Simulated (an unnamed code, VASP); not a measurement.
# Mg2Ge in two plane-wave programs, part 2 of 3

Aim: how closely do two programs agree when they are given the same cell, functional and k mesh? The cell is taken from a series of runs on this material, whose earlier steps may have relaxed, scaled, displaced or heated it; both programs get it as it stands.

VASP 6.6.1 and the unnamed code.

So far: The structure; VASP: zone-centre phonons, PBEsol.

## (2) VASP: zone-centre phonons, PBEsol (continued)

Level of this step: PBEsol; plane waves and PAW (Mg, Ge_d) (VASP).

From OUTCAR (step 2):

```text
ion  position               nearest neighbor table
   1  0.250  0.250  0.250-   3 2.76   3 2.76   3 2.76   3 2.76   2 3.18   2 3.18   2 3.18   2 3.18
                             2 3.18   2 3.18
   2  0.750  0.750  0.750-   3 2.76   3 2.76   3 2.76   3 2.76   1 3.18   1 3.18   1 3.18   1 3.18
                             1 3.18   1 3.18
   3  0.000  0.000  0.000-   2 2.76   2 2.76   2 2.76   1 2.76   1 2.76   1 2.76   2 2.76   1 2.76

  LATTYP: Found a face centered cubic cell.
 ALAT       =     6.3638968698

 Subroutine GETGRP returns: Found 48 space group operations
 (whereof 48 operations were pure point group operations)

The static configuration has the point symmetry O_h .

 Found     72 irreducible k-points:

   k-points           NKPTS =     72   k-points in BZ     NKDIM =     72   number of bands    NBANDS=     15

   dimension x,y,z NGX =    36 NGY =   36 NGZ =   36
   dimension x,y,z NGXF=    72 NGYF=   72 NGZF=   72

   ENCUT  =  600.0 eV  44.10 Ry    6.64 a.u.   8.99  8.99  8.99*2*pi/ulx,y,z

   NELECT =      18.0000    total number of electrons

 k-points in reciprocal lattice and weights: Automatic mesh
   0.00000000  0.00000000  0.00000000       0.001
   0.08333333  0.00000000  0.00000000       0.005
   0.16666667  0.00000000  0.00000000       0.005
   0.25000000  0.00000000  0.00000000       0.005
   0.33333333  0.00000000  0.00000000       0.005
   0.41666667  0.00000000  0.00000000       0.005
   0.50000000  0.00000000  0.00000000       0.002
   0.08333333  0.08333333  0.00000000       0.003
   0.16666667  0.08333333  0.00000000       0.014
[...]
-0.33333333  0.50000000  0.16666667       0.007
  -0.25000000  0.50000000  0.25000000       0.003

 average (electrostatic) potential at core
       1 -38.0706       2 -38.0706       3 -74.5001

  Total       -0.0268184     -0.0268184     -0.0268184     -0.0000000     -0.0000000     -0.0000000
  in kB       -0.6668601     -0.6668601     -0.6668601     -0.0000000     -0.0000000     -0.0000000
  external PRESSURE =      -0.6668601 kB  Pullay stress =       0.0000000 kB

  energy-cutoff  :      600.00
  volume of cell :       64.43
      direct lattice vectors                 reciprocal lattice vectors
     0.000000000  3.181948435  3.181948435    -0.157136424  0.157136424  0.157136424
     3.181948435  0.000000000  3.181948435     0.157136424 -0.157136424  0.157136424
     3.181948435  3.181948435  0.000000000     0.157136424  0.157136424 -0.157136424

 POSITION                                       TOTAL-FORCE (eV/Angst)
 -----------------------------------------------------------------------------------
      1.59097      1.59097      1.59097         0.000000      0.000000      0.000000
      4.77292      4.77292      4.77292        -0.000000     -0.000000     -0.000000
      0.00000      0.00000      0.00000         0.000000     -0.000000     -0.000000
 -----------------------------------------------------------------------------------
    total drift:                               -0.000000      0.000000     -0.000000

 MACROSCOPIC STATIC DIELECTRIC TENSOR (including local field effects in DFT)
 ------------------------------------------------------
          16.779915    -0.000000     0.000000
          -0.000000    16.779915     0.000000
           0.000000    -0.000000    16.779915
 ------------------------------------------------------

 PIEZOELECTRIC TENSOR (including local field effects)  for field in x, y, z        (C/m^2)
          XX          YY          ZZ          XY          YZ          ZX
  --------------------------------------------------------------------------------
  x     0.00000     0.00000     0.00000     0.00000     0.00000     0.00000
  y     0.00000     0.00000     0.00000     0.00000     0.00000     0.00000
  z     0.00000     0.00000     0.00000     0.00000     0.00000     0.00000

 BORN EFFECTIVE CHARGES (including local field effects) (in |e|, cummulative output)
 ---------------------------------------------------------------------------------
 ion    1
    1     1.79893    -0.00000    -0.00000
    2    -0.00000     1.79893    -0.00000
    3    -0.00000     0.00000     1.79893
 ion    2
    1     1.79893    -0.00000     0.00000
    2     0.00000     1.79893    -0.00000
    3    -0.00000     0.00000     1.79893
 ion    3
    1    -3.59786    -0.00000     0.00000
    2    -0.00000    -3.59786    -0.00000
    3     0.00000     0.00000    -3.59786

 Eigenvectors and eigenvalues of the dynamical matrix
 ----------------------------------------------------

   1 f  =    7.664223 THz    48.155734 2PiTHz  255.650964 cm-1    31.696666 meV
             X         Y         Z           dx          dy          dz
      1.590974  1.590974  1.590974    -0.140568    0.645458    0.252240
      4.772923  4.772923  4.772923     0.140568   -0.645458   -0.252240
      0.000000  0.000000  0.000000     0.000000   -0.000000   -0.000000

   2 f  =    7.664223 THz    48.155734 2PiTHz  255.650964 cm-1    31.696666 meV
             X         Y         Z           dx          dy          dz
      1.590974  1.590974  1.590974     0.690912    0.150467   -0.000000
      4.772923  4.772923  4.772923    -0.690912   -0.150467    0.000000
      0.000000  0.000000  0.000000     0.000000    0.000000    0.000000

   3 f  =    7.664223 THz    48.155734 2PiTHz  255.650964 cm-1    31.696666 meV
             X         Y         Z           dx          dy          dz
      1.590974  1.590974  1.590974    -0.053675    0.246463   -0.660587
      4.772923  4.772923  4.772923     0.053675   -0.246463    0.660587
      0.000000  0.000000  0.000000     0.000000    0.000000    0.000000

   4 f  =    6.492947 THz    40.796389 2PiTHz  216.581396 cm-1    26.852659 meV
             X         Y         Z           dx          dy          dz
      1.590974  1.590974  1.590974    -0.545571   -0.019741   -0.004257
      4.772923  4.772923  4.772923    -0.545571   -0.019741   -0.004257
      0.000000  0.000000  0.000000     0.635087    0.022980    0.004956

   5 f  =    6.492947 THz    40.796389 2PiTHz  216.581396 cm-1    26.852659 meV
             X         Y         Z           dx          dy          dz
      1.590974  1.590974  1.590974     0.010457   -0.177688   -0.516114
      4.772923  4.772923  4.772923     0.010457   -0.177688   -0.516114
      0.000000  0.000000  0.000000    -0.012173    0.206843    0.600797

   6 f  =    6.492947 THz    40.796389 2PiTHz  216.581396 cm-1    26.852659 meV
             X         Y         Z           dx          dy          dz
      1.590974  1.590974  1.590974    -0.017277    0.515842   -0.177944
      4.772923  4.772923  4.772923    -0.017277    0.515842   -0.177944
      0.000000  0.000000  0.000000     0.020111   -0.600480    0.207141

   7 f/i=    0.019081 THz     0.119891 2PiTHz    0.636482 cm-1     0.078914 meV
             X         Y         Z           dx          dy          dz
      1.590974  1.590974  1.590974    -0.023373    0.326279   -0.308124
      4.772923  4.772923  4.772923    -0.023373    0.326279   -0.308124
      0.000000  0.000000  0.000000    -0.040157    0.560579   -0.529387

   8 f/i=    0.019081 THz     0.119891 2PiTHz    0.636482 cm-1     0.078914 meV
             X         Y         Z           dx          dy          dz
      1.590974  1.590974  1.590974    -0.446005   -0.051107   -0.020287
      4.772923  4.772923  4.772923    -0.446005   -0.051107   -0.020287
      0.000000  0.000000  0.000000    -0.766281   -0.087807   -0.034855

   9 f/i=    0.019081 THz     0.119891 2PiTHz    0.636482 cm-1     0.078914 meV
             X         Y         Z           dx          dy          dz
      1.590974  1.590974  1.590974     0.049772   -0.304753   -0.326485
      4.772923  4.772923  4.772923     0.049772   -0.304753   -0.326485
      0.000000  0.000000  0.000000     0.085513   -0.523596   -0.560933

 MACROSCOPIC STATIC DIELECTRIC TENSOR IONIC CONTRIBUTION
 ------------------------------------------------------
           7.214920    -0.000000     0.000000
          -0.000000     7.214920    -0.000000
           0.000000     0.000000     7.214920
 ------------------------------------------------------

 ELASTIC MODULI CONTR FROM IONIC RELAXATION (kBar)
 Direction    XX          YY          ZZ          XY          YZ          ZX
 --------------------------------------------------------------------------------
 XX          -0.0000      0.0000     -0.0000      0.0000      0.0000     -0.0000
 YY           0.0000     -0.0000      0.0000     -0.0000     -0.0000      0.0000
 ZZ          -0.0000      0.0000     -0.0000      0.0000      0.0000     -0.0000
 XY           0.0000     -0.0000      0.0000    -14.7555     -0.0000      0.0000
 YZ           0.0000     -0.0000      0.0000     -0.0000    -14.7555      0.0000
 ZX          -0.0000      0.0000     -0.0000      0.0000      0.0000    -14.7555
 --------------------------------------------------------------------------------

 PIEZOELECTRIC TENSOR IONIC CONTR  for field in x, y, z        (C/m^2)
          XX          YY          ZZ          XY          YZ          ZX
  --------------------------------------------------------------------------------
  x    -0.00000     0.00000     0.00000    -0.00000     0.00000    -0.00000
  y     0.00000     0.00000     0.00000    -0.00000    -0.00000    -0.00000
  z    -0.00000     0.00000    -0.00000     0.00000     0.00000    -0.00000
```

(Part 2 of 3 ends here.)

[Lines on the potential files, build, host, timing and source positions are cut from VASP's logs without a mark.]

[Logs are printed without paths, hosts, clocks, repeated set-up lines and the standing remarks that a program may print on its own settings, such as how far it seeks lower states.]

[Hosts, paths, dates, database ids (printed as entryN), source tags and the programs' standing remarks are cut or masked in the printed files.]

[VASP runs that did not converge can be left out without a line of their own.]
